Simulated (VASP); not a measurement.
# ZnPdF6 (R-3) in VASP: single point with LDA

Aim: the single point of ZnPdF6 with LDA.

All numbers are computed with VASP 6.6.1; they aren't measurements. Logs are shortened: lines on timing, memory, paths and dates and some standing lists are left out, and cuts for length are marked.

## 1. The crystal as given

It takes space group R-3 (No. 148, trigonal). The conventional cell has a = 4.950 Å, b = 4.950 Å, c = 13.690 Å, α = 90.00°, β = 90.00°, γ = 120.00°. Zn (site symmetry -3) is surrounded by 6 F at 2.07 Å. Pd (site symmetry -3) is surrounded by 6 F at 1.85 Å. F (site symmetry 1) has 1 Pd at 1.85 Å and 1 Zn at 2.07 Å as nearest neighbours.

## 2. Single point, LDA

The input, INCAR:

```
PREC = Accurate
ENCUT = 520
EDIFF = 1E-7
ISMEAR = -1
SIGMA = 0.1
LREAL = False
LASPH = True
NELM = 60
ALGO = Normal
ISIF = 2
LWAVE = False
LCHARG = False
GGA = CA
NBANDS = 42
```

The input, KPOINTS:

```
regular mesh
0
Gamma
  4 4 4
```

The input, POSCAR:

```
ZnPdF6
1.0
    2.4750000000      1.4289419162      4.5633333333
   -2.4750000000      1.4289419162      4.5633333333
    0.0000000000     -2.8578838325      4.5633333333
Zn Pd F
1 1 6
Direct
    0.5000000000      0.5000000000      0.5000000000
    0.0000000000      0.0000000000      0.0000000000
    0.2440000000      0.6240000000      0.9070000000
    0.9070000000      0.2440000000      0.6240000000
    0.6240000000      0.9070000000      0.2440000000
    0.7560000000      0.3760000000      0.0930000000
    0.0930000000      0.7560000000      0.3760000000
    0.3760000000      0.0930000000      0.7560000000
```

Potentials or basis: VASP PAW LDA potentials, release 64 (Zn, Pd, F).

Launch:

```sh
$ cat potpaw_LDA.64/Zn/POTCAR potpaw_LDA.64/Pd/POTCAR potpaw_LDA.64/F/POTCAR > POTCAR
$ mpirun -np 1 vasp_std > vasp.out
```

OUTCAR:

```text
PREC = Accurate
   ENCUT = 520
   EDIFF = 1E-7
   ISMEAR = -1
   LREAL = False
   LASPH = True
   NELM = 60
   ISIF = 2
   GGA = CA

 ion  position               nearest neighbor table
   1  0.500  0.500  0.500-   5 2.07   8 2.07   6 2.07   3 2.07   7 2.07   4 2.07
   2  0.000  0.000  0.000-   5 1.85   8 1.85   7 1.85   4 1.85   3 1.85   6 1.85
   3  0.244  0.624  0.907-   2 1.85   1 2.07
   4  0.907  0.244  0.624-   2 1.85   1 2.07
   5  0.624  0.907  0.244-   2 1.85   1 2.07
   6  0.756  0.376  0.093-   2 1.85   1 2.07
   7  0.093  0.756  0.376-   2 1.85   1 2.07
   8  0.376  0.093  0.756-   2 1.85   1 2.07

  LATTYP: Found a trigonal (rhomboedric) cell.
 ALAT       =     5.3843765759
 COS(alpha) =     0.5774194055

  Lattice vectors:

 A1 = (   2.4750000000,   1.4289419162,   4.5633333333)
 A2 = (  -2.4750000000,   1.4289419162,   4.5633333333)
 A3 = (   0.0000000000,  -2.8578838325,   4.5633333333)

Analysis of symmetry for initial positions (statically):
=====================================================================
 Subroutine PRICEL returns:
 Original cell was already a primitive cell.

 Routine SETGRP: Setting up the symmetry group for a
 trigonal (rhombohedral) supercell.

 Subroutine GETGRP returns: Found  6 space group operations
 (whereof  6 operations were pure point group operations)
 out of a pool of 12 trial point group operations.

The static configuration has the point symmetry S_6 .

Analysis of symmetry for dynamics (positions and initial velocities):
=====================================================================
 Subroutine PRICEL returns:
 Original cell was already a primitive cell.

 Routine SETGRP: Setting up the symmetry group for a
 trigonal (rhombohedral) supercell.

 Subroutine GETGRP returns: Found  6 space group operations
 (whereof  6 operations were pure point group operations)
 out of a pool of 12 trial point group operations.

The dynamic configuration has the point symmetry S_6 .

 Subroutine INISYM returns: Found  6 space group operations
 (whereof  6 operations are pure point group operations),
 and found     1 'primitive' translations

----------------------------------------------------------------------------------------

                                     Primitive cell

  volume of cell :      96.8330

[... 93 lines left out ...]
   IBRION =     -1    ionic relax: 0-MD 1-quasi-New 2-CG
   NFREE  =      0    steps in history (QN), initial steepest desc. (CG)
   ISIF   =      2    stress and relaxation
   ISYM   =      2    0-nonsym 1-usesym 2-fastsym
   POTIM  = 0.5000    time-step for ionic-motion
   TEBEG  =    0.0;   TEEND  =   0.0 temperature during run
   PSTRESS=    0.0 pullay stress
   NELECT =      64.0000    total number of electrons
   NUPDOWN=      -1.0000    fix difference up-down
   EMIN   =  10.00;   EMAX   =-10.00  energy-range for DOS
   EFERMI =   0.00;   METHOD = LEGACY
   ISMEAR =    -1;   SIGMA  =   0.10  broadening in eV -4-tet -1-fermi 0-gaus
   EFERMI_NEDOS =   21; number of points for ismear=-14 and -15
   IALGO  =     38    algorithm
   IMIX   =      4    mixing-type and parameters
     AMIX     =   0.40;   BMIX     =  1.00
     AMIX_MAG =   1.60;   BMIX_MAG =  1.00
  volume/ion in A,a.u.               =      12.10        81.68
  Fermi-wavevector in a.u.,A,eV,Ry     =   1.426025  2.694796 27.668083  2.033547
  Thomas-Fermi vector in A             =   2.546346
   LORBIT       =      0    0 simple, 1 ext, 2 COOP (PROOUT), +10 PAW based schemes
   GGA     = CA    functional components
   LHFCALC =     F    Hartree Fock is set to
   AEXX    =    0.0000 exact exchange contribution
   IVDW    =     0    specifies the selected vdW correction
   LEPSILON=     F    determine dielectric tensor
   LRPA    =     F    only Hartree local field effects (RPA)
 non-spin polarized calculation
  energy-cutoff  :      520.00
  volume of cell :       96.83
 maximum number of plane-waves:      2626
   NGX = 21   NGY = 21   NGZ = 21

 number of electron      63.9999982 magnetization

 Free energy of the ion-electron system (eV)
  ---------------------------------------------------
  ext. energy  EPLUGINS =         0.00000000
  ---------------------------------------------------
  free energy    TOTEN  =       -35.29064481 eV

  energy without entropy =      -35.29059308  energy(sigma->0) =      -35.29061895

 E-fermi :   0.4774     XC(G=0): -10.6770

 val. band max:       -0.5318033572   @ k =   0.5000   0.5000   0.0000
 cond. band min:       1.4254566653   @ k =   0.5000   0.5000   0.0000
 fundamental gap:      1.9572600225
 Fermi energy:         0.4773566599

 k-point     1 :       0.0000    0.0000    0.0000
  band No.  band energies     occupation
      1     -22.8215      2.00000
      2     -22.1355      2.00000
      3     -22.1355      2.00000
      4     -21.8522      2.00000
      5     -21.8022      2.00000
      6     -21.8022      2.00000
[... 619 lines left out ...]
     41      13.6038      0.00000
     42      13.6038      0.00000

------------------------ aborting loop because EDIFF is reached ----------------------------------------

  FORCE on cell =-STRESS in cart. coord.  units (eV):
  Direction    XX          YY          ZZ          XY          YZ          ZX
  --------------------------------------------------------------------------------------
  -------------------------------------------------------------------------------------
  Total        1.9219063      1.9219063      1.3494729     -0.0000017     -0.0000000     -0.0000000
  in kB       31.7994465     31.7994465     22.3280878     -0.0000279     -0.0000000     -0.0000000
  external PRESSURE =      28.6423270 kB  Pullay stress =       0.0000000 kB

 VOLUME and BASIS-vectors are now :
 -----------------------------------------------------------------------------
  energy-cutoff  :      520.00
  volume of cell :       96.83
      direct lattice vectors                 reciprocal lattice vectors
     2.475000000  1.428941916  4.563333333     0.202020202  0.116636418  0.073046019
    -2.475000000  1.428941916  4.563333333    -0.202020202  0.116636418  0.073046019
     0.000000000 -2.857883833  4.563333333     0.000000000 -0.233272836  0.073046019

 POSITION                                       TOTAL-FORCE (eV/Angst)
 -----------------------------------------------------------------------------------
      0.00000     -0.00000      6.84500         0.000000     -0.000000      0.000000
      0.00000      0.00000      0.00000        -0.000000     -0.000000      0.000000
     -0.94050     -1.35178      8.09992         1.315862      0.334334     -1.316892
      1.64092     -0.13861      8.09992        -0.947473      0.972403     -1.316892
     -0.70042      1.49039      8.09992        -0.368389     -1.306737     -1.316892
      0.94050      1.35178      5.59008        -1.315862     -0.334334      1.316892
     -1.64092      0.13861      5.59008         0.947473     -0.972403      1.316892
      0.70042     -1.49039      5.59008         0.368389      1.306737      1.316892
 -----------------------------------------------------------------------------------
    total drift:                               -0.000000      0.000000      0.000000

  FREE ENERGIE OF THE ION-ELECTRON SYSTEM (eV)
  ---------------------------------------------------
  free  energy   TOTEN  =       -35.2906448142 eV

  energy  without entropy=      -35.2905930828  energy(sigma->0) =      -35.29061895
```

OSZICAR:

```text
N       E                     dE             d eps       ncg     rms          rms(c)
DAV:   1     0.689401275063E+03    0.68940E+03   -0.33163E+04  1176   0.172E+03
DAV:   2     0.307911616027E+02   -0.65861E+03   -0.60667E+03  1312   0.453E+02
DAV:   3    -0.410029229088E+02   -0.71794E+02   -0.70594E+02  1354   0.160E+02
DAV:   4    -0.426652515360E+02   -0.16623E+01   -0.16594E+01  1302   0.261E+01
DAV:   5    -0.426858430065E+02   -0.20591E-01   -0.20586E-01  1512   0.284E+00    0.402E+01
DAV:   6    -0.360777788207E+02    0.66081E+01   -0.22943E+01  1462   0.497E+01    0.236E+01
DAV:   7    -0.355206227770E+02    0.55716E+00   -0.45095E+00  1458   0.235E+01    0.137E+01
DAV:   8    -0.352951904583E+02    0.22543E+00   -0.68657E-01  1440   0.993E+00    0.251E+00
DAV:   9    -0.352908130280E+02    0.43774E-02   -0.61693E-02  1606   0.551E+00    0.551E-01
DAV:  10    -0.352908779652E+02   -0.64937E-04   -0.10652E-02  1560   0.791E-01    0.213E-01
DAV:  11    -0.352906620745E+02    0.21589E-03   -0.12603E-03  1678   0.525E-01    0.896E-02
DAV:  12    -0.352906487524E+02    0.13322E-04   -0.32142E-04  1390   0.249E-01    0.210E-02
DAV:  13    -0.352906451041E+02    0.36482E-05   -0.17672E-05  1750   0.696E-02    0.103E-02
DAV:  14    -0.352906450233E+02    0.80862E-07   -0.90737E-06  1686   0.260E-02    0.838E-03
DAV:  15    -0.352906448156E+02    0.20763E-06   -0.13243E-06  1286   0.792E-03    0.970E-04
DAV:  16    -0.352906448142E+02    0.14825E-08   -0.67442E-08   674   0.185E-03
   1 F= -.35290645E+02 E0= -.35290619E+02  d E =-.517313E-04
```

stdout:

```text
POSCAR found type information on POSCAR ZnPdF
 POSCAR found :  3 types and       8 ions
 scaLAPACK will be used
 LDA part: xc-table for (Slater(with rela. corr.)+CA(PZ))
 , standard interpolation
 POSCAR, INCAR and KPOINTS ok, starting setup
 FFT: planning ... GRIDC
 FFT: planning ... GRID_SOFT
 FFT: planning ... GRID
 WAVECAR not read
 entering main loop
```

It used 28 s of CPU time on 1 thread of Intel(R) Xeon(R) 6975P-C (Granite Rapids), on a shared host, which was overloaded at the time.

What came out:

| Property | Result |
| --- | --- |
| Free energy | -35.2906 eV |
| Pressure | 2.9 GPa |
| Largest force | 1.891 eV/Å |
| Band gap on the k mesh | 1.96 eV, direct |

Forces in eV/Å, atoms in the order of the input:
```
Zn   0.000  0.000  0.000
Pd   0.000  0.000  0.000
F    1.316  0.334 -1.317
F   -0.947  0.972 -1.317
F   -0.368 -1.307 -1.317
F   -1.316 -0.334  1.317
F    0.947 -0.972  1.317
F    0.368  1.307  1.317
```

Levels at points of the mesh, in eV from the valence-band top:
```csv
k point,band 28,band 29,band 30,band 31,band 32,band 33,band 34,band 35,band 36,band 37
"(0.00, 0.00, 0.00)",-1.77,-1.77,-0.64,-0.24,-0.24,2.76,2.76,4.63,10.72,10.96
"(0.50, 0.00, 0.00)",-1.80,-1.63,-0.76,-0.44,-0.16,2.30,2.47,6.17,8.81,11.12
"(0.50, 0.50, 0.00)",-1.62,-1.49,-0.57,-0.42,0.00,1.96,2.73,6.90,9.42,10.70
"(0.50, 0.50, 0.50)",-1.73,-1.73,-0.47,-0.34,-0.34,2.40,2.40,6.02,8.70,11.46
```

Caveat: forces of over 1 eV/Å show positions far from the minimum, so gaps and moduli don't describe the material at rest. A k mesh can miss the band edges.
